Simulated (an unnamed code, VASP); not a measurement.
## SnO2: VASP beside the unnamed code

Wanted: the spread between two codes on one cell, functional and k mesh. The cell is taken from a series of runs on this material, whose earlier steps may have relaxed, scaled, displaced or heated it; both programs get it as it stands.

Method: plane waves, with VASP 6.6.1 beside it; PBEsol, in the unnamed code.

## Step 1: The starting structure

The structure is cubic, space group Fd-3m (No. 227). Conventional cell: a = 8.938 Å, b = 8.938 Å, c = 8.938 Å, α = 90.00°, β = 90.00°, γ = 90.00°. Nearest to Sn lie 6 O at 2.10 Å. Nearest to O lie 3 Sn at 2.10 Å. Farther neighbours and most contacts between anions are not listed.

As a file:

```cif
data_structure
_symmetry_space_group_name_H-M 'Fd-3m:1'
_symmetry_Int_Tables_number 227
_cell_length_a 8.9383
_cell_length_b 8.9383
_cell_length_c 8.9383
_cell_angle_alpha 90.000
_cell_angle_beta 90.000
_cell_angle_gamma 90.000
_cell_volume 714.12
loop_
_atom_site_label
_atom_site_type_symbol
_atom_site_symmetry_multiplicity
_atom_site_Wyckoff_symbol
_atom_site_fract_x
_atom_site_fract_y
_atom_site_fract_z
_atom_site_occupancy
Sn1 Sn 16 d 0.37500 0.87500 0.12500 1
O1 O 32 e 0.39064 0.39064 0.39064 1
```

## Step 2: unnamed code: relaxation of cell and atoms, PBEsol

The unnamed code runs on its PAW soft_1 files.

The relaxed volume is the usual yardstick between codes: in a stiff, nearly cubic crystal its relative difference is about their pressure difference at one cell divided by the bulk modulus.

The input, input.yaml:

```yaml
crystal:
  lattice:
    - [0.0, 4.4691677559, 4.4691677559]
    - [4.4691677559, 0.0, 4.4691677559]
    - [4.4691677559, 4.4691677559, 0.0]
  atoms:
    - { symbol: Sn, position: [0.125, 0.125, 0.625] }
    - { symbol: Sn, position: [0.625, 0.125, 0.125] }
    - { symbol: Sn, position: [0.125, 0.625, 0.125] }
    - { symbol: Sn, position: [0.125, 0.125, 0.125] }
    - { symbol: O, position: [0.8906378909, 0.8906378909, 0.8906378909] }
    - { symbol: O, position: [0.8906378909, 0.3280863274, 0.8906378909] }
    - { symbol: O, position: [0.8906378909, 0.8906378909, 0.3280863274] }
    - { symbol: O, position: [0.3280863274, 0.8906378909, 0.8906378909] }
    - { symbol: O, position: [0.9219136726, 0.3593621091, 0.3593621091] }
    - { symbol: O, position: [0.3593621091, 0.3593621091, 0.9219136726] }
    - { symbol: O, position: [0.3593621091, 0.9219136726, 0.3593621091] }
    - { symbol: O, position: [0.3593621091, 0.3593621091, 0.3593621091] }
kpoints:
  mp_grid: { grid: [6, 6, 6] }
hamiltonian:
  xc: pbesol
  pseudopotentials: { kind: paw, paw: { folder: soft_1 }, xc_functional: pbe }
scf:
  occupations: { method: fixed }
output:
  forces: true
  stress: true
  eigenvalues: true
basis:
  ecutwfc: 600.0
relax:
  adjacent_minimum: "off"
  f_tol: 0.001
  max_steps: 60
  cell: { stress_tol: 0.01 }
```

Command:

```
> dft run input.yaml --threads 4 --pin off --max-ram 10240MiB --backend cpu --events-out ev --progress --plain --runs-dir out
```

Numbers of over 12 decimals in the logs are rounded to 6 here.

What it wrote:

```text
Engine: dft, aarch64-unknown-linux-gnu
Pseudopotentials: kind: paw
Pseudopotential: Sn, paw, valence charge 14, recommended cutoff 420 eV (normal), soft_1/Sn.paw
Pseudopotential: O, paw, valence charge 6, recommended cutoff 420 eV (normal), soft_1/O.paw
Functional definition: PBEsol
  exchange = pbesol_x
  correlation = pbesol_c
Crystal: 12 atoms, lattice volume = 178.529 Å³
Basis set: ecut = 600 eV, 5961 PW (Γ), exchange–correlation on 108×108×108 points (8 copies of the dense FFT grid, shifted against one another)
Bands: 64, of which v1, the nominal top of the filled ones, is band 52 counted from 1 (51 counted from 0)
Symmetry: 48 space group operations
Space group: Fd-3m (ITA 227), of the structure as read, at distance tolerance 5.6e-5 Å
k-points: 16 of 216
Non-local potential: Sn, projectors of the file, l = 0: 2, l = 1: 2, l = 2: 2, l = 3: 1
Non-local potential: O, projectors of the file, l = 0: 2, l = 1: 2, l = 2: 1
PAW form: soft (Blöchl's): semilocal exchange-correlation on the pseudo side does not see the compensation charge
PAW frozen core: Sn, regenerated for the run's functional, and the local potential with it (the file was generated under x = pbe(κ = 0.804, μ = 0.219515), c = pbe(β = 0.066725))
PAW frozen core: O, regenerated for the run's functional, and the local potential with it (the file was generated under x = pbe(κ = 0.804, μ = 0.219515), c = pbe(β = 0.066725))
PAW one-centre angular grid: Sn, 590 points (default); XC on 64 Gauss nodes
PAW one-centre angular grid: O, 110 points (default); XC on 64 Gauss nodes
Initial density: superposition of atomic densities (chi_scale 0.1, normalization cell, long waves kept (reshape's long-wave potential 0.16 eV rms))
Initial wavefunctions: pseudopotential atomic-orbital guess
Functional: x = pbesol(κ = 0.804, μ = 0.123457), c = pbesol(β = 0.046)
SCF iter   1: F=—  HF=-28285.243633 eV  |F-HF|=—  |Δ(HF+E_count)|=         —  Δρ=5.66e-2  dr2=4.74e0  ethr=3.10e-3  ⟨swp⟩=4.2  Hψ=3831  notcnv=0  defer=150
preconditioner: auto → Resta (q_TF=auto, 2.493 Å⁻¹)  ε∞=3.2  [insulator: Δε(μ)=2.243 eV  Ē_g=19.322 eV  n_scr=58 (ndim 8)  ℏωp=28.3 eV  f_vac=0.146  ε∞_Penn≈3.2]
SCF iter   2: F=—  HF=-28284.221933 eV  |F-HF|=—  |Δ(HF+E_count)|=    1.02e0  Δρ=2.96e-2  dr2=1.21e0  ethr=3.10e-3  ⟨swp⟩=3.0  Hψ=2070  notcnv=0  defer=138
SCF iter   3: F=—  HF=-28283.973857 eV  |F-HF|=—  |Δ(HF+E_count)|=   2.48e-1  Δρ=7.50e-3  dr2=1.15e-1  ethr=1.16e-3  ⟨swp⟩=2.4  Hψ=1562  notcnv=0  defer=143
SCF iter   4: F=—  HF=-28283.963515 eV  |F-HF|=—  |Δ(HF+E_count)|=   1.03e-2  Δρ=2.55e-3  dr2=7.75e-3  ethr=1.11e-4  ⟨swp⟩=2.8  Hψ=1469  notcnv=0  defer=156
SCF iter   5: F=—  HF=-28283.969689 eV  |F-HF|=—  |Δ(HF+E_count)|=   6.17e-3  Δρ=7.28e-4  dr2=8.52e-4  ethr=7.45e-6  ⟨swp⟩=2.4  Hψ=1507  notcnv=0  defer=158
SCF iter   6: F=—  HF=-28283.971713 eV  |F-HF|=—  |Δ(HF+E_count)|=   2.02e-3  Δρ=9.67e-5  dr2=2.44e-5  ethr=8.19e-7  ⟨swp⟩=2.2  Hψ=1464  notcnv=0  defer=158
SCF iter   7: F=—  HF=-28283.971758 eV  |F-HF|=—  |Δ(HF+E_count)|=   4.50e-5  Δρ=2.38e-5  dr2=1.41e-6  ethr=2.35e-8  ⟨swp⟩=3.6  Hψ=2010  notcnv=0  defer=133
SCF iter   8: F=-28283.971764 eV  HF=-28283.971764 eV  |F-HF|=8.82e-8  |Δ(HF+E_count)|=   6.23e-6  Δρ=4.48e-6  dr2=3.37e-8  ethr=9.62e-11  ⟨swp⟩=15.7  Hψ=6882  notcnv=0
SCF 1 converged in 8 iterations: F = -28283.971764 eV  dr2 = 3.37e-8
  greatest PAW one-centre occupation: 0.996 electrons in one spin orbital (limit 2), on the Sn atom at site 3 (counted from 0), in its partial waves of l = 2
relax step   1: F+E_penalty+E_count = -28283.97176414 eV  Δ(F+E_penalty+E_count) = +0.000e0 eV  max|allowed force component| = 2.033e-4 eV/Å  Δτ_max = 0.0000 Å  P = -0.002 GPa  Ω = 178.529 Å³  (8 SCF iters, dr2 threshold 1.00e-7 eV, accepted)
Initial density: handed on by an earlier stage of this run
Initial wavefunctions: pseudopotential atomic-orbital guess (no wavefunctions were taken with the density)
iter 1 solved again at ethr=1.17e-7 eV; its pass at ethr=3.10e-3 eV (dr2=1.22e-4 eV) is discarded
SCF iter   1: F=—  HF=-28283.971821 eV  |F-HF|=—  |Δ(HF+E_count)|=         —  Δρ=5.86e-6  dr2=5.39e-8  ethr=1.17e-7  ⟨swp⟩=4.0  Hψ=6798  notcnv=0  defer=158
preconditioner: auto → Resta (q_TF=auto, 2.493 Å⁻¹)  ε∞=3.3  [insulator: Δε(μ)=1.991 eV  Ē_g=18.795 eV  n_scr=58 (ndim 8)  ℏωp=28.3 eV  f_vac=0.205  ε∞_Penn≈3.3]
SCF iter   2: F=—  HF=-28283.971764 eV  |F-HF|=—  |Δ(HF+E_count)|=   5.71e-5  Δρ=3.46e-6  dr2=2.38e-8  ethr=5.18e-11  ⟨swp⟩=3.9  Hψ=2709  notcnv=0  defer=152
SCF iter   3: F=—  HF=-28283.971764 eV  |F-HF|=—  |Δ(HF+E_count)|=   2.15e-8  Δρ=1.80e-6  dr2=7.11e-9  ethr=2.29e-11  ⟨swp⟩=2.1  Hψ=1296  notcnv=0  defer=152
SCF iter   4: F=—  HF=-28283.971764 eV  |F-HF|=—  |Δ(HF+E_count)|=   2.40e-8  Δρ=8.21e-7  dr2=1.31e-9  ethr=6.83e-12  ⟨swp⟩=2.2  Hψ=1442  notcnv=0  defer=152
SCF iter   5: F=—  HF=-28283.971764 eV  |F-HF|=—  |Δ(HF+E_count)|=   2.89e-9  Δρ=5.65e-7  dr2=6.03e-10  ethr=1.26e-12  ⟨swp⟩=2.3  Hψ=1584  notcnv=0  defer=152
SCF iter   6: F=—  HF=-28283.971764 eV  |F-HF|=—  |Δ(HF+E_count)|=  1.82e-11  Δρ=1.57e-7  dr2=4.66e-11  ethr=1.00e-12  ⟨swp⟩=2.0  Hψ=1352  notcnv=0  defer=152
SCF iter   7: F=—  HF=-28283.971764 eV  |F-HF|=—  |Δ(HF+E_count)|=  3.64e-12  Δρ=5.61e-8  dr2=5.75e-12  ethr=1.00e-12  ⟨swp⟩=1.0  Hψ=929  notcnv=0  defer=152
SCF iter   8: F=-28283.971764 eV  HF=-28283.971764 eV  |F-HF|=7.28e-12  |Δ(HF+E_count)|=  3.64e-12  Δρ=1.79e-8  dr2=4.50e-13  ethr=1.00e-12  ⟨swp⟩=17.6  Hψ=6499  notcnv=0
SCF 2 converged in 8 iterations: F = -28283.971764 eV  dr2 = 4.50e-13
relax step   2: F+E_penalty+E_count = -28283.97176416 eV  Δ(F+E_penalty+E_count) = -1.676e-8 eV  max|allowed force component| = 2.246e-4 eV/Å  Δτ_max = 0.0000 Å  P = -0.003 GPa  Ω = 178.529 Å³  stress off target by 2.55e-3 GPa  SCF on the basis re-selected at this cell (its energy is not comparable with the rows above)  (8 SCF iters)
basis re-selected at this cell: Δ(F+E_penalty+E_count) = -1.676e-8 eV, ΔP = -0.000 GPa vs the last step (what re-selecting the basis moved, of the pressure what is left beyond the Pulay correction that the steps carried, after the strain that the cell walked since its last selection, with what the two solves' SCF thresholds leave and, on support functions, any second-order correction that the steps lacked; it is no m [...]
SCF converged after 8 iterations
Free energy (F): -28283.971764 eV
Harris-Foulkes:  -28283.971764 eV  (|F-HF|=7.28e-12)
Internal energy: -28283.971764 eV  (E = F + TS)
E sigma→0 (E₀):  -28283.971764 eV
Fermi energy:    5.501770 eV
--- Per-component energies (eV) ---
  E_band       = -591.154638
  E_kinetic    = 2023.693158
  E_local      = -9503.781054  (includes V_loc(G=0)·N_el)
  E_nonlocal   = 1010.421332
  E_hartree    = 4290.377182
  E_xc         = -1060.788923
  E_vxc        = -1043.848641  (∫ρ·V_xc dr)
  E_paw        = -18452.760568  (= ΣΔE_a)
  E_vpaw       = -1658.395441  (= ΣTr[D̂ρ^β])
  E_aug_tail   = 0.001644  (compensation charges beyond the density's cutoff)
  E_ewald      = -6592.556197
  E_core_change = 1.421661  (= ΣΔE_core)
  E_smearing   = -0.000000  (= −TS)
  E_closure    = -0.000000  (closes the sum)
  Σ components = -28283.971764   (vs F -28283.971764, Δ=0.00e0)
--- Forces (eV/Å), atoms counted from 1 ---
  atom   1  Sn     0.00000000    -0.00000000    -0.00000000
  atom   2  Sn     0.00000000    -0.00000000     0.00000000
  atom   3  Sn     0.00000000    -0.00000000    -0.00000000
  atom   4  Sn     0.00000000    -0.00000000    -0.00000000
  atom   5  O      0.00022461     0.00022461     0.00022461
  atom   6  O     -0.00022461     0.00022461    -0.00022461
  atom   7  O     -0.00022461    -0.00022461     0.00022461
  atom   8  O      0.00022461    -0.00022461    -0.00022461
  atom   9  O     -0.00022461     0.00022461     0.00022461
  atom  10  O      0.00022461     0.00022461    -0.00022461
  atom  11  O      0.00022461    -0.00022461     0.00022461
  atom  12  O     -0.00022461    -0.00022461    -0.00022461
  max |Σ_I F_I| component: 1.12e-17 eV/Å
--- Stress (GPa, compression-positive) ---
       -0.002548       0.000000       0.000000
        0.000000      -0.002548       0.000000
       -0.000000      -0.000000      -0.002548
  P = ⅓ Tr σ = -0.0025 GPa (-0.025 kbar)
--- Band table (eV; the first three rows and the last of 16) ---
  k-point 0: bands = [... 48 lower, 5.0972, 5.5018, 5.5018, 5.5018, 7.4932, 11.0007, 11.0007, 11.0007, ... 8 higher]
  k-point 1: bands = [... 48 lower, 5.1230, 5.4370, 5.4659, 5.4659, 7.9110, 11.0392, 11.0925, 11.0925, ... 8 higher]
  k-point 2: bands = [... 48 lower, 5.1749, 5.2922, 5.3765, 5.3765, 8.7169, 10.9598, 11.2755, 11.2755, ... 8 higher]
  k-point 15: bands = [... 48 lower, 5.0958, 5.0958, 5.3950, 5.3950, 10.1857, 10.1857, 11.5031, 11.5031, ... 8 higher]
--- Relaxed structure (1 steps of the walk, 1 accepted, 1 SCFs on fresh bases) ---
  F+E_penalty+E_count = -28283.97176416 eV   max|allowed force component| = 2.246e-4 eV/Å   (the final SCF, on the basis selected at the relaxed cell)
  cell:  # Å, volume = 178.5295 Å³
    - [0.0, 4.4691677559, 4.4691677559]
    - [4.4691677559, 0.0, 4.4691677559]
    - [4.4691677559, 4.4691677559, 0.0]
  atoms:
    - { symbol: Sn, position: [0.125, 0.125, 0.625] }
    - { symbol: Sn, position: [0.625, 0.125, 0.125] }
    - { symbol: Sn, position: [0.125, 0.625, 0.125] }
    - { symbol: Sn, position: [0.125, 0.125, 0.125] }
    - { symbol: O, position: [0.890638, 0.890638, 0.890638] }
    - { symbol: O, position: [0.890638, 0.328086, 0.890638] }
    - { symbol: O, position: [0.890638, 0.890638, 0.328086] }
    - { symbol: O, position: [0.328086, 0.890638, 0.890638] }
    - { symbol: O, position: [0.921913672625, 0.359362109125, 0.359362109125] }
    - { symbol: O, position: [0.359362109125, 0.359362109125, 0.921913672625] }
    - { symbol: O, position: [0.359362109125, 0.921913672625, 0.359362109125] }
    - { symbol: O, position: [0.359362109125, 0.359362109125, 0.359362109125] }
```

Wall time 11 s (4 threads of Arm Neoverse V2, shared host); peak memory 0.87 GiB.

Reading the cycles: dr2 is the Hartree energy of the density residual (eV), the measure of convergence; HF is the Harris–Foulkes estimate of the energy, which meets the free energy F at convergence.

(Continued in part 2 of 2.)

[Lines on the potential files, build, host, timing and source positions are cut from VASP's logs without a mark.]

[Logs are printed without paths, hosts, clocks, repeated set-up lines and the standing remarks that a program may print on its own settings, such as how far it seeks lower states.]

[Hosts, paths, dates, database ids (printed as entryN), source tags and the programs' standing remarks are cut or masked in the printed files.]

[VASP runs that did not converge can be left out without a line of their own.]
